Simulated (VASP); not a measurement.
# MnSe (Fm-3m) in VASP: single point with PBEsol+U

Aim: the single point of MnSe with PBEsol+U.

Program: VASP 6.6.1. These are calculated values, not measurements. Logs are shortened: lines on timing, memory, paths and dates and some standing lists are left out, and cuts for length are marked.

## Step 1: The cell of the first run

The structure is cubic, space group Fm-3m (No. 225). The conventional cell has a = 5.448 Å, b = 5.448 Å, c = 5.448 Å, α = 90.00°, β = 90.00°, γ = 90.00°. Mn (site symmetry m-3m) has 6 Se at 2.72 Å within 3.6 Å. Within 3.6 Å of Se (site symmetry m-3m) lie 6 Mn at 2.72 Å.

## Step 2: Single point, PBEsol+U, collinear spin, antiferromagnetic start

The input, INCAR:

```
PREC     = Accurate       # precision mode
ENCUT    = 500            # plane-wave cutoff, eV
EDIFF    = 1E-6           # SCF threshold, eV
ISMEAR   = 0              # smearing method
SIGMA    = 0.05           # smearing width, eV
LREAL    = F              # projectors in reciprocal space
LASPH    = T              # aspherical terms in the spheres
NELM     = 200            # most SCF steps
ALGO     = Normal         # electronic algorithm
ISIF     = 2              # what is computed and relaxed
LWAVE    = F              # write WAVECAR
LCHARG   = F              # write CHGCAR
ISPIN    = 2              # spin polarisation
MAGMOM   = 4.53 -4.53 -0.02 0.02 # initial moments
LORBIT   = 11             # projections on sites
LMAXMIX  = 4              # l up to which the mixer works
LDAU     = T              # DFT+U
LDAUTYPE = 2            
LDAUL    = 2 -1           # shell
LDAUU    = 4 0            # U, eV
LDAUJ    = 0 0          
LDAUPRINT= 1            
GGA      = PS             # functional
NBANDS   = 31             # bands
GGA_COMPAT= F
```

The input, KPOINTS:

```
Automatic mesh
0
Gamma
  7 7 7
```

The input, POSCAR:

```
MnSe
1.0
    0.0000000000      2.7239995800      2.7239995800
    5.4479991600      2.7239995800      2.7239995800
    5.4479991600      5.4479991600      0.0000000000
Mn Se
2 2
Direct
    0.0000000000      0.0000000000      0.0000000000
    0.0000000000      0.0000000000      0.5000000000
    0.5000000000      0.5000000000      0.0000000000
    0.5000000000      0.5000000000      0.5000000000
```

Potentials or basis: VASP PAW PBE potentials, release 64 (Mn_pv, Se).

The run is started by

```console
cat potpaw_PBE.64/Mn_pv/POTCAR potpaw_PBE.64/Se/POTCAR > POTCAR
mpirun -np 1 vasp_std > vasp.out
```

OUTCAR:

```text
PREC = Accurate
   ENCUT = 500
   EDIFF = 1E-6
   ISMEAR = 0
   LREAL = F
   LASPH = T
   NELM = 200
   ISIF = 2
   ISPIN = 2
   LORBIT = 11
   GGA = PS

 ion  position               nearest neighbor table
   1  0.000  0.000  0.000-   4 2.72   3 2.72   4 2.72   3 2.72   4 2.72   4 2.72
   2  0.000  0.000  0.500-   3 2.72   3 2.72   4 2.72   4 2.72   3 2.72   3 2.72
   3  0.500  0.500  0.000-   2 2.72   1 2.72   2 2.72   1 2.72   2 2.72   2 2.72
   4  0.500  0.500  0.500-   1 2.72   1 2.72   2 2.72   2 2.72   1 2.72   1 2.72

  LATTYP: Found a simple tetragonal cell.
 ALAT       =     3.8523171499
 C/A-ratio  =     1.4142135624

  Lattice vectors:

 A1 = (   0.0000000000,  -2.7239995800,   2.7239995800)
 A2 = (   0.0000000000,  -2.7239995800,  -2.7239995800)
 A3 = (   5.4479991600,   0.0000000000,   0.0000000000)

Analysis of symmetry for initial positions (statically):
=====================================================================
 Subroutine PRICEL returns following result:

  LATTYP: Found a face centered cubic cell.
 ALAT       =     5.4479991600
[... 12 lines left out ...]
 Subroutine GETGRP returns: Found 16 space group operations
 (whereof 16 operations were pure point group operations)
 out of a pool of 16 trial point group operations.

The static configuration has the point symmetry D_4h.

Analysis of symmetry for dynamics (positions and initial velocities):
=====================================================================
 Subroutine PRICEL returns following result:

  LATTYP: Found a face centered cubic cell.
 ALAT       =     5.4479991600
[... 12 lines left out ...]
 Subroutine GETGRP returns: Found 16 space group operations
 (whereof 16 operations were pure point group operations)
 out of a pool of 16 trial point group operations.

The dynamic configuration has the point symmetry D_4h.

Analysis of structural, dynamic, and magnetic symmetry:
=====================================================================
 Subroutine PRICEL returns following result:

  LATTYP: Found a face centered cubic cell.
 ALAT       =     5.4479991600
[... 12 lines left out ...]
 Subroutine GETGRP returns: Found 16 space group operations
 (whereof 16 operations were pure point group operations)
 out of a pool of 16 trial point group operations.

The overall configuration has the point symmetry D_4h.

 Subroutine INISYM returns: Found 16 space group operations
 (whereof 16 operations are pure point group operations),
 and found     2 'primitive' translations

----------------------------------------------------------------------------------------

                                     Primitive cell

  volume of cell :      40.4251

  direct lattice vectors                    reciprocal lattice vectors
    -2.723999580  2.723999580  0.000000000    -0.183553626  0.183553626 -0.183553626
    -2.723999580  0.000000000  2.723999580    -0.183553626 -0.183553626  0.183553626
     0.000000000  2.723999580  2.723999580     0.183553626  0.183553626  0.183553626

  length of vectors
     3.852317150  3.852317150  3.852317150     0.317924206  0.317924206  0.317924206

  position of ions in fractional coordinates (direct lattice)
     0.000000000  0.000000000  0.000000000
     0.500000000  0.500000000  0.500000000

  ion indices of the primitive-cell ions
   primitive index   ion index
                 1           1
[... 136 lines left out ...]

 occupancies and eigenvectors

  o =  0.0150  v =  0.0000  0.0000  0.0000  0.0000  0.0000 -0.0000 -1.0000 -0.0000 -0.0000  0.0000      0.0000  0.0000  0.0000  0.0000  0.0000  0.0000  0.0000  0.0000  0.0000  0.0000
  o =  0.0162  v =  0.0000  0.0000  0.0000  0.0000  0.0000 -0.0070 -0.0000 -0.0000  1.0000 -0.0000      0.0000  0.0000  0.0000  0.0000  0.0000  0.0000  0.0000  0.0000  0.0000  0.0000
  o =  0.0162  v =  0.0000  0.0000  0.0000  0.0000  0.0000  1.0000 -0.0000 -0.0000  0.0070  0.0000      0.0000  0.0000  0.0000  0.0000  0.0000  0.0000  0.0000  0.0000  0.0000  0.0000
  o =  0.0759  v =  0.0000  0.0000  0.0000  0.0000  0.0000 -0.0000 -0.0000 -0.5000 -0.0000  0.8660      0.0000  0.0000  0.0000  0.0000  0.0000  0.0000  0.0000  0.0000  0.0000  0.0000
  o =  0.0786  v =  0.0000  0.0000  0.0000  0.0000  0.0000  0.0000 -0.0000  0.8660  0.0000  0.5000      0.0000  0.0000  0.0000  0.0000  0.0000  0.0000  0.0000  0.0000  0.0000  0.0000
  o =  0.9315  v =  1.0000  0.0000  0.0000  0.0000  0.0000  0.0000  0.0000  0.0000  0.0000  0.0000      0.0000  0.0000  0.0000  0.0000  0.0000  0.0000  0.0000  0.0000  0.0000  0.0000
  o =  0.9315  v =  0.0000  0.0000 -0.0000 -1.0000 -0.0000  0.0000  0.0000  0.0000  0.0000  0.0000      0.0000  0.0000  0.0000  0.0000  0.0000  0.0000  0.0000  0.0000  0.0000  0.0000
  o =  0.9325  v =  0.0000 -1.0000 -0.0000 -0.0000 -0.0000  0.0000  0.0000  0.0000  0.0000  0.0000      0.0000  0.0000  0.0000  0.0000  0.0000  0.0000  0.0000  0.0000  0.0000  0.0000
  o =  0.9505  v =  0.0000 -0.0000 -0.5000  0.0000  0.8660  0.0000  0.0000  0.0000  0.0000  0.0000      0.0000  0.0000  0.0000  0.0000  0.0000  0.0000  0.0000  0.0000  0.0000  0.0000
  o =  0.9505  v =  0.0000  0.0000 -0.8660  0.0000 -0.5000  0.0000  0.0000  0.0000  0.0000  0.0000      0.0000  0.0000  0.0000  0.0000  0.0000  0.0000  0.0000  0.0000  0.0000  0.0000

atom =   2  type =  1  l = 2

 onsite density matrix

spin component  1

  0.0162 -0.0000  0.0000 -0.0000 -0.0000
 -0.0000  0.0150  0.0000 -0.0000  0.0000
  0.0000  0.0000  0.0779 -0.0000  0.0012
 -0.0000 -0.0000 -0.0000  0.0162  0.0000
 -0.0000  0.0000  0.0012  0.0000  0.0766

spin component  2

  0.9315  0.0000 -0.0000  0.0000  0.0000
  0.0000  0.9325 -0.0000  0.0000 -0.0000
 -0.0000 -0.0000  0.9505 -0.0000  0.0000
  0.0000  0.0000 -0.0000  0.9315 -0.0000
  0.0000 -0.0000  0.0000 -0.0000  0.9505

 occupancies and eigenvectors

  o =  0.0150  v =  0.0000  1.0000 -0.0000 -0.0000 -0.0000  0.0000  0.0000  0.0000  0.0000  0.0000      0.0000  0.0000  0.0000  0.0000  0.0000  0.0000  0.0000  0.0000  0.0000  0.0000
  o =  0.0162  v =  0.4022 -0.0000 -0.0000  0.9156 -0.0000  0.0000  0.0000  0.0000  0.0000  0.0000      0.0000  0.0000  0.0000  0.0000  0.0000  0.0000  0.0000  0.0000  0.0000  0.0000
  o =  0.0162  v = -0.9156  0.0000 -0.0000  0.4022 -0.0000  0.0000  0.0000  0.0000  0.0000  0.0000      0.0000  0.0000  0.0000  0.0000  0.0000  0.0000  0.0000  0.0000  0.0000  0.0000
  o =  0.0759  v = -0.0000  0.0000 -0.5000 -0.0000  0.8660  0.0000  0.0000  0.0000  0.0000  0.0000      0.0000  0.0000  0.0000  0.0000  0.0000  0.0000  0.0000  0.0000  0.0000  0.0000
  o =  0.0786  v =  0.0000  0.0000  0.8660  0.0000  0.5000  0.0000  0.0000  0.0000  0.0000  0.0000      0.0000  0.0000  0.0000  0.0000  0.0000  0.0000  0.0000  0.0000  0.0000  0.0000
  o =  0.9315  v =  0.0000  0.0000  0.0000  0.0000  0.0000  1.0000  0.0000  0.0000  0.0000  0.0000      0.0000  0.0000  0.0000  0.0000  0.0000  0.0000  0.0000  0.0000  0.0000  0.0000
  o =  0.9315  v =  0.0000  0.0000  0.0000  0.0000  0.0000  0.0000  0.0000 -0.0000 -1.0000  0.0000      0.0000  0.0000  0.0000  0.0000  0.0000  0.0000  0.0000  0.0000  0.0000  0.0000
  o =  0.9325  v =  0.0000  0.0000  0.0000  0.0000  0.0000  0.0000 -1.0000 -0.0000 -0.0000 -0.0000      0.0000  0.0000  0.0000  0.0000  0.0000  0.0000  0.0000  0.0000  0.0000  0.0000
  o =  0.9505  v =  0.0000  0.0000  0.0000  0.0000  0.0000  0.0000  0.0000 -0.5000  0.0000  0.8660      0.0000  0.0000  0.0000  0.0000  0.0000  0.0000  0.0000  0.0000  0.0000  0.0000
  o =  0.9505  v =  0.0000  0.0000  0.0000  0.0000  0.0000  0.0000  0.0000 -0.8660  0.0000 -0.5000      0.0000  0.0000  0.0000  0.0000  0.0000  0.0000  0.0000  0.0000  0.0000  0.0000

 number of electron      38.0000005 magnetization      -0.0000000

 Free energy of the ion-electron system (eV)
  ---------------------------------------------------
  ext. energy  EPLUGINS =         0.00000000
  ---------------------------------------------------
  free energy    TOTEN  =       -25.66899558 eV

  energy without entropy =      -25.66899558  energy(sigma->0) =      -25.66899558

 E-fermi :   5.4603     XC(G=0): -10.4671

 val. band max:        5.1811773574   @ k =  -0.2857   0.1429   0.0000
 cond. band min:       5.9801608483   @ k =   0.4286   0.4286   0.0000
 fundamental gap:      0.7989834908
 Fermi energy:         5.4602665538

 spin component 1

 k-point     1 :       0.0000    0.0000    0.0000
  band No.  band energies     occupation
      1     -45.4616      1.00000
      2     -45.4572      1.00000
      3     -45.4572      1.00000
      4     -40.6478      1.00000
      5     -40.6430      1.00000
      6     -40.6430      1.00000
[... 1625 lines left out ...]
     30      13.4675      0.00000
     31      13.5937      0.00000

 [... further k-points ...]

------------------------ aborting loop because EDIFF is reached ----------------------------------------

  FORCE on cell =-STRESS in cart. coord.  units (eV):
  Direction    XX          YY          ZZ          XY          YZ          ZX
  --------------------------------------------------------------------------------------
  -------------------------------------------------------------------------------------
  Total        0.1977045      0.1015013      0.1015013      0.0000000      0.0000000      0.0000000
  in kB        3.9178331      2.0114117      2.0114117      0.0000000      0.0000000      0.0000000
  external PRESSURE =       2.6468855 kB  Pullay stress =       0.0000000 kB

 VOLUME and BASIS-vectors are now :
 -----------------------------------------------------------------------------
  energy-cutoff  :      500.00
  volume of cell :       80.85
      direct lattice vectors                 reciprocal lattice vectors
     0.000000000  2.723999580  2.723999580    -0.183553626  0.183553626  0.183553626
     5.447999160  2.723999580  2.723999580     0.183553626 -0.183553626  0.183553626
     5.447999160  5.447999160  0.000000000     0.000000000  0.183553626 -0.183553626

 POSITION                                       TOTAL-FORCE (eV/Angst)
 -----------------------------------------------------------------------------------
      0.00000      0.00000      0.00000        -0.000000      0.000000     -0.000000
      2.72400      2.72400      0.00000         0.000000     -0.000000      0.000000
      2.72400      2.72400      2.72400        -0.000000     -0.000000      0.000000
      5.44800      5.44800      2.72400        -0.000000      0.000000     -0.000000
 -----------------------------------------------------------------------------------
    total drift:                                0.000000      0.000000      0.000000

  FREE ENERGIE OF THE ION-ELECTRON SYSTEM (eV)
  ---------------------------------------------------
  free  energy   TOTEN  =       -25.6689955786 eV

  energy  without entropy=      -25.6689955786  energy(sigma->0) =      -25.66899558

 total charge

# of ion       s       p       d       tot
------------------------------------------
    1        0.227   6.165   4.881  11.273
    2        0.227   6.165   4.881  11.273
    3        1.442   2.446   0.023   3.912
    4        1.442   2.446   0.023   3.912
--------------------------------------------------
tot          3.338  17.222   9.809  30.369

 magnetization (x)

# of ion       s       p       d       tot
------------------------------------------
    1        0.042   0.037   4.485   4.564
    2       -0.042  -0.037  -4.485  -4.564
    3       -0.006  -0.014  -0.004  -0.023
    4        0.006   0.014   0.004   0.023
--------------------------------------------------
tot         -0.000   0.000   0.000  -0.000
```

Run time: 7.1 min. Hardware: 1 thread of Intel Xeon (Emerald Rapids), shared host; peak memory 0.39 GiB.

What came out:

| Property | Result |
| --- | --- |
| Free energy | -25.6690 eV |
| Pressure | 0.3 GPa |
| Band gap on the k mesh | 0.80 eV |
| Net moment | 0.00 μB per cell |
| Site moments | Mn +4.56, -4.56; Se -0.02, +0.02 μB |
| Valence electrons inside the program's atomic spheres | Mn 11.27; Se 3.91 |

Eigenvalues of the final occupation matrices:
```
    site  spin  trace               eigenvalues
site 1 d     1   4.70  0.93 0.93 0.93 0.95 0.95
site 1 d     2   0.20  0.01 0.02 0.02 0.08 0.08
site 2 d     1   0.20  0.01 0.02 0.02 0.08 0.08
site 2 d     2   4.70  0.93 0.93 0.93 0.95 0.95
```

Caveat: the antiferromagnetic order is the one typed at the start, and another may lie lower; the PAW data sets were made with another functional, which shifts forces and pressure a little; an odd mesh through Γ misses points on the zone boundary, where band edges can lie.
